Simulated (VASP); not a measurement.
## TaSe2: zone-centre modes, functional by functional

How much do the zone-centre frequencies of TaSe2 depend on the functional? The starting structure is a measured crystal structure from the Crystallography Open Database.

Method: Kohn-Sham DFT with plane waves and PAW; LDA, PBEsol and PBE, in VASP 6.6.1.

## (1) Starting point

The structure is hexagonal, space group P6_3/mmc (No. 194). The conventional cell has a = 3.430 Å, b = 3.430 Å, c = 12.710 Å, α = 90.00°, β = 90.00°, γ = 120.00°. Nearest to Ta lie 6 Se at 2.60 Å. Nearest to Se lie 3 Ta at 2.60 Å. Farther neighbours and most contacts between anions are not listed.

As a file:

```cif
data_structure
_symmetry_space_group_name_H-M 'P 1'
_symmetry_Int_Tables_number 1
_cell_length_a 3.4300
_cell_length_b 3.4300
_cell_length_c 12.7100
_cell_angle_alpha 90.000
_cell_angle_beta 90.000
_cell_angle_gamma 120.000
_cell_volume 129.50
loop_
_atom_site_label
_atom_site_type_symbol
_atom_site_fract_x
_atom_site_fract_y
_atom_site_fract_z
_atom_site_occupancy
Ta1 Ta 0.00000 0.00000 0.75000 1
Ta2 Ta 0.00000 0.00000 0.25000 1
Se3 Se 0.66667 0.33333 0.88200 1
Se4 Se 0.33333 0.66667 0.38200 1
Se5 Se 0.66667 0.33333 0.61800 1
Se6 Se 0.33333 0.66667 0.11800 1
```

## (2) Modes with LDA

LDA, the lowest rung, knows the local density alone. The cell comes from a relaxation at this level, not shown (122.07 Å³).

Contents of INCAR:

```
SYSTEM = TaSe2
PREC = Accurate
ENCUT = 450
EDIFF = 1E-08
NELM = 100
ISMEAR = 1
SIGMA = 0.15
LREAL = .FALSE.
ALGO = Normal
GGA = CA
NBANDS = 29
LASPH = .TRUE.
LORBIT = 11
LWAVE = .FALSE.
LCHARG = .FALSE.
KPAR = 8
IBRION = 6
NFREE = 2
POTIM = 0.015
NSW = 1
ISIF = 2
```

Contents of POSCAR:

```
TaSe2
1.0
    3.3971654232      0.0000000000      0.0000000000
   -1.6985827116      2.9420315574      0.0000000000
    0.0000000000      0.0000000000     12.2133567480
Ta Se
2 4
Direct
    0.0000000000      0.0000000000      0.7500000000
    0.0000000000      0.0000000000      0.2500000000
    0.6666666667      0.3333333333      0.8860642009
    0.3333333333      0.6666666667      0.3860642009
    0.6666666667      0.3333333333      0.6139357991
    0.3333333333      0.6666666667      0.1139357991
```

Contents of KPOINTS:

```
Automatic mesh
0
Gamma
12 12 4
0 0 0
```

The projector-augmented-wave data sets are Ta_pv and Se (LDA family, release 64).

On the command line:

```sh
mpirun -np 8 vasp_std
```

The log of the run:

```text
[banner, memory and clock lines left out]
running    8 mpi-ranks, on    1 nodes
 distrk:  each k-point on    1 cores,    8 groups
 distr:  one band on    1 cores,    1 groups

 POSCAR found type information on POSCAR TaSe
 POSCAR found :  2 types and       6 ions
|                                                                             |
|           W    W    AA    RRRRR   N    N  II  N    N   GGGG   !!!           |
|           W    W   A  A   R    R  NN   N  II  NN   N  G    G  !!!           |
|           W    W  A    A  R    R  N N  N  II  N N  N  G       !!!           |
|           W WW W  AAAAAA  RRRRR   N  N N  II  N  N N  G  GGG   !            |
|           WW  WW  A    A  R   R   N   NN  II  N   NN  G    G                |
|           W    W  A    A  R    R  N    N  II  N    N   GGGG   !!!           |
|                                                                             |
|     For optimal performance we recommend to set                             |
|       NCORE = 2 up to number-of-cores-per-socket                            |
|     NCORE specifies how many cores store one orbital (NPAR=cpu/NCORE).      |
|     This setting can greatly improve the performance of VASP for DFT.       |
|     The default, NCORE=1 might be grossly inefficient on modern             |
|     multi-core architectures or massively parallel machines. Do your        |
|     Unfortunately you need to use the default for GW and RPA                |
|     calculations (for HF NCORE is supported but not extensively tested      |
|     yet).                                                                   |
|                                                                             |

 LDA part: xc-table for (Slater(with rela. corr.)+CA(PZ))
 , standard interpolation
 POSCAR, INCAR and KPOINTS ok, starting setup
 FFT: planning ... GRIDC
 FFT: planning ... GRID_SOFT
 FFT: planning ... GRID
 WAVECAR not read
 entering main loop
       N       E                     dE             d eps       ncg     rms          rms(c)
DAV:   1     0.317908961610E+03    0.31791E+03   -0.21398E+04  3506   0.131E+03
DAV:   2    -0.300937615998E+02   -0.34800E+03   -0.33788E+03  4102   0.325E+02
DAV:   3    -0.490610447502E+02   -0.18967E+02   -0.18648E+02  4143   0.695E+01
DAV:   4    -0.494386734700E+02   -0.37763E+00   -0.37530E+00  4148   0.961E+00
DAV:   5    -0.494460213023E+02   -0.73478E-02   -0.73404E-02  4110   0.123E+00    0.229E+01
DAV:   6    -0.476730687684E+02    0.17730E+01   -0.87147E+00  3939   0.145E+01    0.108E+01
DAV:   7    -0.474682101706E+02    0.20486E+00   -0.31655E+00  3928   0.700E+00    0.415E+00
DAV:   8    -0.473390241182E+02    0.12919E+00   -0.51908E-01  4211   0.378E+00    0.756E-01
DAV:   9    -0.473387757262E+02    0.24839E-03   -0.38480E-02  4164   0.900E-01    0.312E-01
DAV:  10    -0.473375313219E+02    0.12444E-02   -0.12841E-02  4299   0.624E-01    0.157E-01
DAV:  11    -0.473374305791E+02    0.10074E-03   -0.31647E-03  4124   0.284E-01    0.113E-01
DAV:  12    -0.473373460858E+02    0.84493E-04   -0.19722E-04  4098   0.827E-02    0.529E-02
DAV:  13    -0.473373300393E+02    0.16046E-04   -0.11400E-04  4190   0.515E-02    0.583E-03
DAV:  14    -0.473373302874E+02   -0.24804E-06   -0.28011E-06  4014   0.968E-03    0.318E-03
DAV:  15    -0.473373303215E+02   -0.34091E-07   -0.20532E-07  4460   0.185E-03    0.244E-03
DAV:  16    -0.473373302794E+02    0.42081E-07   -0.14448E-07  4233   0.200E-03    0.291E-04
DAV:  17    -0.473373302791E+02    0.30013E-09   -0.96252E-09  2489   0.473E-04
   1 F= -.47337330E+02 E0= -.47336605E+02  d E =-.217680E-02
[... from here on, the cycles between the ionic steps are left out ...]
   2 F= -.47335776E+02 E0= -.47335029E+02  d E =-.224097E-02
   3 F= -.47335776E+02 E0= -.47335029E+02  d E =-.224098E-02
   4 F= -.47335019E+02 E0= -.47334275E+02  d E =-.223021E-02
   5 F= -.47335019E+02 E0= -.47334275E+02  d E =-.223014E-02
   6 F= -.47336618E+02 E0= -.47335886E+02  d E =-.219757E-02
   7 F= -.47336618E+02 E0= -.47335886E+02  d E =-.219763E-02
   8 F= -.47335853E+02 E0= -.47335001E+02  d E =-.255587E-02
 Finite differences progress:
  Degree of freedom:   4/  4
  Displacement:        1/  2
  Total:               7/  8
 bond charge predicted
       N       E                     dE             d eps       ncg     rms          rms(c)
DAV:   1    -0.473337250212E+02    0.21276E-02   -0.72390E-01  4124   0.322E+00    0.475E-01
DAV:   2    -0.473387908795E+02   -0.50659E-02   -0.70831E-02  4716   0.870E-01    0.318E-01
DAV:   3    -0.473364354220E+02    0.23555E-02   -0.54585E-02  5365   0.560E-01    0.213E-01
DAV:   4    -0.473358074562E+02    0.62797E-03   -0.46495E-03  5094   0.189E-01    0.101E-01
DAV:   5    -0.473357926181E+02    0.14838E-04   -0.25891E-04  4679   0.747E-02    0.213E-02
DAV:   6    -0.473357918830E+02    0.73507E-06   -0.21750E-05  4717   0.230E-02    0.139E-02
DAV:   7    -0.473357902569E+02    0.16261E-05   -0.43345E-06  4782   0.960E-03    0.708E-03
DAV:   8    -0.473357898541E+02    0.40286E-06   -0.28780E-06  4736   0.698E-03    0.183E-03
DAV:   9    -0.473357898529E+02    0.12110E-08   -0.24386E-07  4652   0.217E-03    0.159E-03
DAV:  10    -0.473357898436E+02    0.92837E-08   -0.17856E-08  3200   0.602E-04
   9 F= -.47335790E+02 E0= -.47335175E+02  d E =-.184559E-02
 Finite differences progress:
  Degree of freedom:   4/  4
  Displacement:        2/  2
  Total:               8/  8
```

Run time: 13 min. Hardware: 8 MPI ranks of AMD EPYC 7R13 (Zen 3), shared host; peak memory 8.8 GiB.

The logs omit lines about the potential files and the build; timing stands in the text.

(Part 1 of 3 ends here.)

[Lines on the potential files, build, host, timing and source positions are cut from VASP's logs without a mark.]

[Logs are printed without paths, hosts, clocks, repeated set-up lines and the standing remarks that a program may print on its own settings, such as how far it seeks lower states.]

[Hosts, paths, dates, database ids (printed as entryN), source tags and the programs' standing remarks are cut or masked in the printed files.]
